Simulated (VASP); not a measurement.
# CaSi2Au2 (I4/mmm) in VASP: further runs

One crystal, CaSi2Au2, is run at these levels: PBEsol; tasks: single point.

Everything below comes from runs of VASP 6.6.1. Logs are shortened: lines on timing, memory, paths and dates and some standing lists are left out, and cuts for length are marked.

## (1) The structure

The structure is tetragonal, space group I4/mmm (No. 139). Conventional cell: a = 4.290 Å, b = 4.290 Å, c = 10.035 Å, α = 90.00°, β = 90.00°, γ = 90.00°. Around Ca (site symmetry 4/mmm) lie 8 Si at 3.24 Å and 8 Au at 3.30 Å. Si (site symmetry 4mm) has 1 Si at 2.30 Å and 4 Au at 2.54 Å as nearest neighbours. Around Au (site symmetry -4m2) lie 4 Si at 2.54 Å.

## (2) Single point, PBEsol

The input, INCAR:

```
PREC = Accurate ; ENCUT = 520
EDIFF = 1E-6 ; ISMEAR = 0
SIGMA = 0.1 ; LREAL = F
LASPH = T ; NELM = 80
ALGO = Fast ; ISIF = 2
LWAVE = F ; LCHARG = T
GGA = PS ; LELF = T
LVHAR = T ; NBANDS = 28
```

The input, KPOINTS:

```
Automatic mesh
0
Gamma
  6 6 6
```

The input, POSCAR:

```
CaSi2Au2
1.0
   -2.1450202186      2.1450202186      5.0174917674
    2.1450202186     -2.1450202186      5.0174917674
    2.1450202186      2.1450202186     -5.0174917674
Ca Si Au
1 2 2
Direct
    0.0000000000      0.0000000000      0.0000000000
    0.3855262406      0.3855262406      0.0000000000
    0.6144737594      0.6144737594      0.0000000000
    0.7500000000      0.2500000000      0.5000000000
    0.2500000000      0.7500000000      0.5000000000
```

Potentials or basis: VASP PAW PBE potentials, release 64 (Ca_sv, Si, Au).

Launch:

```bash
$ cat potpaw_PBE.64/Ca_sv/POTCAR potpaw_PBE.64/Si/POTCAR potpaw_PBE.64/Au/POTCAR > POTCAR
$ mpirun -np 1 vasp_std > vasp.out
```

OUTCAR:

```text
PREC = Accurate
   ENCUT = 520
   EDIFF = 1E-6
   ISMEAR = 0
   LREAL = F
   LASPH = T
   NELM = 80
   ISIF = 2
   GGA = PS

 ion  position               nearest neighbor table
   1  0.000  0.000  0.000-   4 3.30   5 3.30   4 3.30   5 3.30   4 3.30   5 3.30   4 3.30   5 3.30

   2  0.386  0.386  0.000-   3 2.30   4 2.54   5 2.54   5 2.54   4 2.54
   3  0.614  0.614  0.000-   2 2.30   4 2.54   5 2.54   4 2.54   5 2.54
   4  0.750  0.250  0.500-   2 2.54   3 2.54   2 2.54   3 2.54   5 3.03   5 3.03   5 3.03   5 3.03
                             1 3.30   1 3.30   1 3.30   1 3.30
   5  0.250  0.750  0.500-   2 2.54   3 2.54   2 2.54   3 2.54   4 3.03   4 3.03   4 3.03   4 3.03
                             1 3.30   1 3.30   1 3.30   1 3.30

  LATTYP: Found a body centered tetragonal cell.
 ALAT       =     4.2900404372
 C/A-ratio  =     2.3391349526

  Lattice vectors:

 A1 = (  -2.1450202186,   2.1450202186,   5.0174917674)
 A2 = (   2.1450202186,  -2.1450202186,   5.0174917674)
 A3 = (   2.1450202186,   2.1450202186,  -5.0174917674)

Analysis of symmetry for initial positions (statically):
=====================================================================
 Subroutine PRICEL returns:
 Original cell was already a primitive cell.

 Routine SETGRP: Setting up the symmetry group for a
 body centered tetragonal supercell.

 Subroutine GETGRP returns: Found 16 space group operations
 (whereof 16 operations were pure point group operations)
 out of a pool of 16 trial point group operations.

The static configuration has the point symmetry D_4h.

Analysis of symmetry for dynamics (positions and initial velocities):
=====================================================================
 Subroutine PRICEL returns:
 Original cell was already a primitive cell.

 Routine SETGRP: Setting up the symmetry group for a
 body centered tetragonal supercell.

 Subroutine GETGRP returns: Found 16 space group operations
 (whereof 16 operations were pure point group operations)
 out of a pool of 16 trial point group operations.

The dynamic configuration has the point symmetry D_4h.

 Subroutine INISYM returns: Found 16 space group operations
 (whereof 16 operations are pure point group operations),
 and found     1 'primitive' translations

----------------------------------------------------------------------------------------

                                     Primitive cell

  volume of cell :      92.3442

  direct lattice vectors                    reciprocal lattice vectors
    -2.145020219  2.145020219  5.017491767     0.000000000  0.233098036  0.099651384
     2.145020219 -2.145020219  5.017491767     0.233098036  0.000000000  0.099651384
     2.145020219  2.145020219 -5.017491767     0.233098036  0.233098036  0.000000000

  length of vectors
     5.863228387  5.863228387  5.863228387     0.253505607  0.253505607  0.329650404

  position of ions in fractional coordinates (direct lattice)
     0.000000000  0.000000000  0.000000000
     0.385526241  0.385526241  0.000000000
     0.614473759  0.614473759  0.000000000
     0.750000000  0.250000000  0.500000000
     0.250000000  0.750000000  0.500000000

  ion indices of the primitive-cell ions
   primitive index   ion index
                 1           1
                 2           2
                 3           3
                 4           4
                 5           5

----------------------------------------------------------------------------------------

 KPOINTS: Automatic mesh

Automatic generation of k-mesh.
 Grid dimensions read from file:
 generate k-points for:    6    6    6

 Generating k-lattice:

  Cartesian coordinates                     Fractional coordinates (reciprocal lattice)
     0.000000000  0.038849673  0.016608564     0.166666667 -0.000000000  0.000000000
     0.038849673  0.000000000  0.016608564    -0.000000000  0.166666667  0.000000000
     0.038849673  0.038849673  0.000000000     0.000000000  0.000000000  0.166666667

  Length of vectors
     0.042250934  0.042250934  0.054941734

  Shift w.r.t. Gamma in fractional coordinates (k-lattice)
     0.000000000  0.000000000  0.000000000

 Subroutine IBZKPT returns following result:
 ===========================================

 Found     30 irreducible k-points:

 Following reciprocal coordinates:
            Coordinates               Weight
  0.000000  0.000000  0.000000      1.000000
  0.166667 -0.000000  0.000000      8.000000
  0.333333  0.000000 -0.000000      8.000000
  0.500000  0.000000  0.000000      4.000000
  0.166667  0.166667  0.000000      8.000000
  0.333333  0.166667  0.000000     16.000000
[... 16 lines left out ...]
 -0.333333 -0.333333  0.166667      8.000000
 -0.166667 -0.333333  0.166667      8.000000
 [... further k-points ...]
   k-points           NKPTS =     30   k-points in BZ     NKDIM =     30   number of bands    NBANDS=     28
   number of dos      NEDOS =    301   number of ions     NIONS =      5
   total plane-waves  NPLWV = 110592
   dimension x,y,z NGX =    48 NGY =   48 NGZ =   48
   dimension x,y,z NGXF=    96 NGYF=   96 NGZF=   96
   ions per type =               1   2   2
   NGX,Y,Z   is equivalent  to a cutoff of  13.61, 13.61, 13.61 a.u.
   NGXF,Y,Z  is equivalent  to a cutoff of  27.22, 27.22, 27.22 a.u.
 SYSTEM =  unknown system
   PREC   = accura    normal or accurate (medium, high low for compatibility)
   ISTART =      0    job   : 0-new  1-cont  2-samecut
   ICHARG =      2    charge: 1-file 2-atom 10-const
   ISPIN  =      1    spin polarized calculation?
   LNONCOLLINEAR =      F non collinear calculations
   LSORBIT =      F    spin-orbit coupling
   LASPH  =      T    aspherical Exc in radial PAW
   ENCUT  =  520.0 eV  38.22 Ry    6.18 a.u.  10.90 10.90 10.90*2*pi/ulx,y,z
   NELM   =     80;   NELMIN=  2; NELMDL= -5     # of ELM steps
   EDIFF  = 0.1E-05   stopping-criterion for ELM
   LREAL  =      F    real-space projection
   EDIFFG = 0.1E-04   stopping-criterion for IOM
   NSW    =      0    number of steps for IOM
   IBRION =     -1    ionic relax: 0-MD 1-quasi-New 2-CG
   NFREE  =      0    steps in history (QN), initial steepest desc. (CG)
   ISIF   =      2    stress and relaxation
   ISYM   =      2    0-nonsym 1-usesym 2-fastsym
   POTIM  = 0.5000    time-step for ionic-motion
   TEBEG  =    0.0;   TEEND  =   0.0 temperature during run
   PSTRESS=    0.0 pullay stress
   NELECT =      40.0000    total number of electrons
   NUPDOWN=      -1.0000    fix difference up-down
   EMIN   =  10.00;   EMAX   =-10.00  energy-range for DOS
   EFERMI =   0.00;   METHOD = LEGACY
   ISMEAR =     0;   SIGMA  =   0.10  broadening in eV -4-tet -1-fermi 0-gaus
   EFERMI_NEDOS =   21; number of points for ismear=-14 and -15
   IALGO  =     68    algorithm
   IMIX   =      4    mixing-type and parameters
     AMIX     =   0.40;   BMIX     =  1.00
     AMIX_MAG =   1.60;   BMIX_MAG =  1.00
  volume/ion in A,a.u.               =      18.47       124.63
  Fermi-wavevector in a.u.,A,eV,Ry     =   1.238678  2.340762 20.875727  1.534323
  Thomas-Fermi vector in A             =   2.373193
   LORBIT       =      0    0 simple, 1 ext, 2 COOP (PROOUT), +10 PAW based schemes
   GGA     = PS    functional components
   LHFCALC =     F    Hartree Fock is set to
   AEXX    =    0.0000 exact exchange contribution
   IVDW    =     0    specifies the selected vdW correction
   LEPSILON=     F    determine dielectric tensor
   LRPA    =     F    only Hartree local field effects (RPA)
 non-spin polarized calculation
 RMM-DIIS sequential band-by-band and
 Gauss-broadening in eV      SIGMA  =   0.10
  energy-cutoff  :      520.00
  volume of cell :       92.34
 maximum number of plane-waves:      2528
 NGX is ok and might be reduce to    48
   NGX = 21   NGY = 21   NGZ = 21

 number of electron      40.0000003 magnetization

 Free energy of the ion-electron system (eV)
  ---------------------------------------------------
  ext. energy  EPLUGINS =         0.00000000
  ---------------------------------------------------
  free energy    TOTEN  =       -24.20841808 eV

  energy without entropy =      -24.20090927  energy(sigma->0) =      -24.20466367

 E-fermi :   7.6128     XC(G=0): -11.1280

 val. band max:        7.5817173369   @ k =  -0.1667   0.1667   0.1667
 cond. band min:       7.7241048473   @ k =   0.5000   0.5000   0.5000
 fundamental gap:      0.1423875104
 Fermi energy:         7.6128186005

 k-point     1 :       0.0000    0.0000    0.0000
  band No.  band energies     occupation
      1     -32.9383      2.00000
      2     -14.0785      2.00000
      3     -14.0473      2.00000
      4     -14.0473      2.00000
      5      -3.7516      2.00000
      6      -0.9545      2.00000
[... 20 lines left out ...]
     27      12.9007      0.00000
     28      12.9029      0.00000

 k-point     2 :       0.1667   -0.0000    0.0000
  band No.  band energies     occupation
      1     -32.9378      2.00000
      2     -14.0783      2.00000
      3     -14.0583      2.00000
      4     -14.0460      2.00000
      5      -3.5035      2.00000
      6      -0.9394      2.00000
[... 20 lines left out ...]
     27      12.0145      0.00000
     28      12.6526      0.00000

 k-point     3 :       0.3333    0.0000   -0.0000
  band No.  band energies     occupation
      1     -32.9370      2.00000
      2     -14.0810      2.00000
      3     -14.0769      2.00000
      4     -14.0434      2.00000
      5      -2.8696      2.00000
      6      -1.0036      2.00000
[... 20 lines left out ...]
     27      12.3290      0.00000
     28      12.6778      0.00000

 k-point     4 :       0.5000    0.0000    0.0000
  band No.  band energies     occupation
      1     -32.9365      2.00000
      2     -14.0913      2.00000
      3     -14.0771      2.00000
      4     -14.0421      2.00000
      5      -2.3894      2.00000
      6      -1.1795      2.00000
[... 578 lines left out ...]
     27      12.1723      0.00000
     28      12.6423      0.00000

 k-point    23 :      -0.3333   -0.3333    0.1667
  band No.  band energies     occupation
      1     -32.9373      2.00000
      2     -14.0822      2.00000
      3     -14.0570      2.00000
      4     -14.0556      2.00000
      5      -2.8225      2.00000
      6      -1.6117      2.00000
[... 20 lines left out ...]
     27      12.2111      0.00000
     28      12.5851      0.00000

 k-point    24 :      -0.1667   -0.3333    0.1667
  band No.  band energies     occupation
      1     -32.9378      2.00000
      2     -14.0818      2.00000
      3     -14.0579      2.00000
      4     -14.0457      2.00000
      5      -3.2255      2.00000
      6      -1.4041      2.00000
[... 20 lines left out ...]
     27      11.7866      0.00000
     28      12.0680      0.00000

 [... further k-points ...]

------------------------ aborting loop because EDIFF is reached ----------------------------------------

  FORCE on cell =-STRESS in cart. coord.  units (eV):
  Direction    XX          YY          ZZ          XY          YZ          ZX
  --------------------------------------------------------------------------------------
  -------------------------------------------------------------------------------------
  Total        0.0098692      0.0098692      0.0529967      0.0000000      0.0000000     -0.0000000
  in kB        0.1712305      0.1712305      0.9194967      0.0000000      0.0000000     -0.0000000
  external PRESSURE =       0.4206525 kB  Pullay stress =       0.0000000 kB

 VOLUME and BASIS-vectors are now :
 -----------------------------------------------------------------------------
  energy-cutoff  :      520.00
  volume of cell :       92.34
      direct lattice vectors                 reciprocal lattice vectors
    -2.145020219  2.145020219  5.017491767     0.000000000  0.233098036  0.099651384
     2.145020219 -2.145020219  5.017491767     0.233098036  0.000000000  0.099651384
     2.145020219  2.145020219 -5.017491767     0.233098036  0.233098036  0.000000000

 POSITION                                       TOTAL-FORCE (eV/Angst)
 -----------------------------------------------------------------------------------
      0.00000      0.00000      0.00000         0.000000      0.000000      0.000000
      0.00000      0.00000      3.86875         0.000000      0.000000     -0.017602
      0.00000      0.00000      6.16623        -0.000000     -0.000000      0.017602
      0.00000      2.14502      2.50875         0.000000      0.000000     -0.000000
      2.14502      0.00000      2.50875         0.000000      0.000000     -0.000000
 -----------------------------------------------------------------------------------
    total drift:                                0.000000     -0.000000      0.000000

  FREE ENERGIE OF THE ION-ELECTRON SYSTEM (eV)
  ---------------------------------------------------
  free  energy   TOTEN  =       -24.2084180776 eV

  energy  without entropy=      -24.2009092723  energy(sigma->0) =      -24.20466367
```

Run time: 3.7 min. Hardware: 1 thread of AMD EPYC 7R13 (Zen 3), shared host; peak memory 0.34 GiB.

What came out:

```yaml
Free_energy: -24.2084 eV
Pressure: 0.0 GPa
Largest_force: 0.018 eV/Å
Band_gap_on_the_k_mesh: none (metal or under the smearing width)
```

Forces on the atoms (eV/Å):
```
Ca   0.000  0.000  0.000
Si   0.000  0.000 -0.018
Si   0.000  0.000  0.018
Au   0.000  0.000  0.000
Au   0.000  0.000  0.000
```

Caveat: the PAW data sets were made with another functional, which shifts forces and pressure a little. The run has no spin-orbit coupling, so splittings on Au are missing.

## (3) Single point, PBEsol

This run uses another cell than the first one, of 18.70 Å³/atom, 1.013 times its volume.

The input, INCAR:

```
  PREC = Accurate
  ENCUT = 520
  EDIFF = 1E-7
  ISMEAR = 0
  SIGMA = 0.1
  LREAL = F
  LASPH = T
  NELM = 80
  ALGO = Normal
  ISIF = 2
  LWAVE = F
  LCHARG = F
  GGA = PS
  NBANDS = 28
```

KPOINTS is that of step 2.

The input, POSCAR:

```
CaSi2Au2
1.0
   -2.1600000000      2.1600000000      5.0100000000
    2.1600000000     -2.1600000000      5.0100000000
    2.1600000000      2.1600000000     -5.0100000000
Ca Si Au
1 2 2
Direct
    0.0000000000      0.0000000000      0.0000000000
    0.3620000000      0.3620000000      0.0000000000
    0.6380000000      0.6380000000      0.0000000000
    0.7500000000      0.2500000000      0.5000000000
    0.2500000000      0.7500000000      0.5000000000
```

Potentials or basis: VASP PAW PBE potentials, release 64 (Ca_sv, Si, Au).

Launch:

```bash
$ cat potpaw_PBE.64/Ca_sv/POTCAR potpaw_PBE.64/Si/POTCAR potpaw_PBE.64/Au/POTCAR > POTCAR
$ mpirun -np 1 vasp_std > vasp.out
```

OUTCAR:

```text
PREC = Accurate
   ENCUT = 520
   EDIFF = 1E-7
   ISMEAR = 0
   LREAL = F
   LASPH = T
   NELM = 80
   ISIF = 2
   GGA = PS

 ion  position               nearest neighbor table
   1  0.000  0.000  0.000-   4 3.31   5 3.31   4 3.31   5 3.31   4 3.31   5 3.31   4 3.31   5 3.31

   2  0.362  0.362  0.000-   4 2.43   5 2.43   5 2.43   4 2.43   3 2.77
   3  0.638  0.638  0.000-   5 2.43   4 2.43   4 2.43   5 2.43   2 2.77
[... 948 lines left out ...]
 [... further k-points ...]
[... 5 lines left out ...]
  --------------------------------------------------------------------------------------
  -------------------------------------------------------------------------------------
  Total        4.7482974      4.7482974     -0.4133899      0.0000000      0.0000000      0.0000000
  in kB       81.3660575     81.3660575     -7.0837833      0.0000000      0.0000000      0.0000000
  external PRESSURE =      51.8827772 kB  Pullay stress =       0.0000000 kB

 VOLUME and BASIS-vectors are now :
 -----------------------------------------------------------------------------
  energy-cutoff  :      520.00
  volume of cell :       93.50
      direct lattice vectors                 reciprocal lattice vectors
    -2.160000000  2.160000000  5.010000000     0.000000000  0.231481481  0.099800399
     2.160000000 -2.160000000  5.010000000     0.231481481  0.000000000  0.099800399
     2.160000000  2.160000000 -5.010000000     0.231481481  0.231481481  0.000000000

 POSITION                                       TOTAL-FORCE (eV/Angst)
 -----------------------------------------------------------------------------------
      0.00000      0.00000      0.00000        -0.000000     -0.000000      0.000000
      0.00000      0.00000      3.62724         0.000000      0.000000      2.507718
      0.00000      0.00000      6.39276        -0.000000     -0.000000     -2.507718
      0.00000      2.16000      2.50500        -0.000000     -0.000000     -0.000000
      2.16000      0.00000      2.50500        -0.000000     -0.000000     -0.000000
 -----------------------------------------------------------------------------------
    total drift:                               -0.000000     -0.000000      0.000000

  FREE ENERGIE OF THE ION-ELECTRON SYSTEM (eV)
  ---------------------------------------------------
  free  energy   TOTEN  =       -23.5257293694 eV

  energy  without entropy=      -23.5123851641  energy(sigma->0) =      -23.51905727
```

OSZICAR:

```text
N       E                     dE             d eps       ncg     rms          rms(c)
DAV:   1     0.252789867410E+03    0.25279E+03   -0.19198E+04  1680   0.135E+03
DAV:   2    -0.145626150190E+02   -0.26735E+03   -0.25916E+03  1808   0.311E+02
DAV:   3    -0.261316868809E+02   -0.11569E+02   -0.11399E+02  2460   0.582E+01
DAV:   4    -0.264641407875E+02   -0.33245E+00   -0.33103E+00  2524   0.824E+00
DAV:   5    -0.264696491366E+02   -0.55083E-02   -0.55040E-02  2320   0.105E+00    0.173E+01
DAV:   6    -0.237111687666E+02    0.27585E+01   -0.17549E+01  2076   0.275E+01    0.115E+01
DAV:   7    -0.235803881137E+02    0.13078E+00   -0.12645E+00  1996   0.743E+00    0.600E+00
DAV:   8    -0.235320618389E+02    0.48326E-01   -0.11923E-01  2188   0.191E+00    0.676E-01
DAV:   9    -0.235258447474E+02    0.62171E-02   -0.25602E-02  2036   0.106E+00    0.315E-01
DAV:  10    -0.235257151202E+02    0.12963E-03   -0.17766E-03  2216   0.215E-01    0.119E-01
DAV:  11    -0.235257315567E+02   -0.16436E-04   -0.90554E-05  2308   0.503E-02    0.168E-02
DAV:  12    -0.235257294500E+02    0.21067E-05   -0.94721E-06  2060   0.173E-02    0.787E-03
DAV:  13    -0.235257293694E+02    0.80641E-07   -0.87539E-07  2252   0.494E-03
   1 F= -.23525729E+02 E0= -.23519057E+02  d E =-.133442E-01
```

stdout:

```text
POSCAR found type information on POSCAR CaSiAu
 POSCAR found :  3 types and       5 ions
 scaLAPACK will be used
 -----------------------------------------------------------------------------
|                                                                             |
|                                                                             |
|     You enforced a specific xc type in the INCAR file but a different       |
|     I HOPE YOU KNOW WHAT YOU ARE DOING!                                     |
|                                                                             |
 -----------------------------------------------------------------------------

 LDA part: xc-table for (Slater+PW92), standard interpolation
 POSCAR, INCAR and KPOINTS ok, starting setup
 FFT: planning ... GRIDC
 FFT: planning ... GRID_SOFT
 FFT: planning ... GRID
 WAVECAR not read
 entering main loop
```

Run time: 2.2 min. Hardware: 1 thread of AMD EPYC 7R13 (Zen 3), shared host; peak memory 0.34 GiB.

Results:

| Property | Result |
| --- | --- |
| Free energy | -23.5257 eV |
| Pressure | 5.2 GPa |
| Largest force | 2.508 eV/Å |
| Band gap on the k mesh | none (metal or under the smearing width) |

Forces in eV/Å, atoms in the order of the input:
```
Ca   0.000  0.000  0.000
Si   0.000  0.000  2.508
Si   0.000  0.000 -2.508
Au   0.000  0.000  0.000
Au   0.000  0.000  0.000
```

Stress tensor (GPa, compression positive):
```
 8.14  0.00  0.00
 0.00  8.14  0.00
 0.00  0.00 -0.71
```

Levels at points of the mesh, in eV from the Fermi level:
```csv
k point,band 17,band 18,band 19,band 20,band 21,band 22,band 23,band 24
"(0.00, 0.00, 0.00)",-2.95,-2.24,-2.24,0.32,0.61,1.61,1.61,3.04
"(0.50, 0.00, 0.00)",-3.78,-2.36,-0.13,1.14,1.37,1.66,1.95,2.13
"(0.50, 0.50, 0.00)",-3.25,-3.07,-2.95,-2.34,-1.12,1.94,3.57,3.65
"(0.50, 0.50, 0.50)",-2.36,-2.36,-0.53,0.86,1.89,2.66,3.30,3.30
```

Caveat: the PAW data sets were made with another functional, which shifts forces and pressure a little.
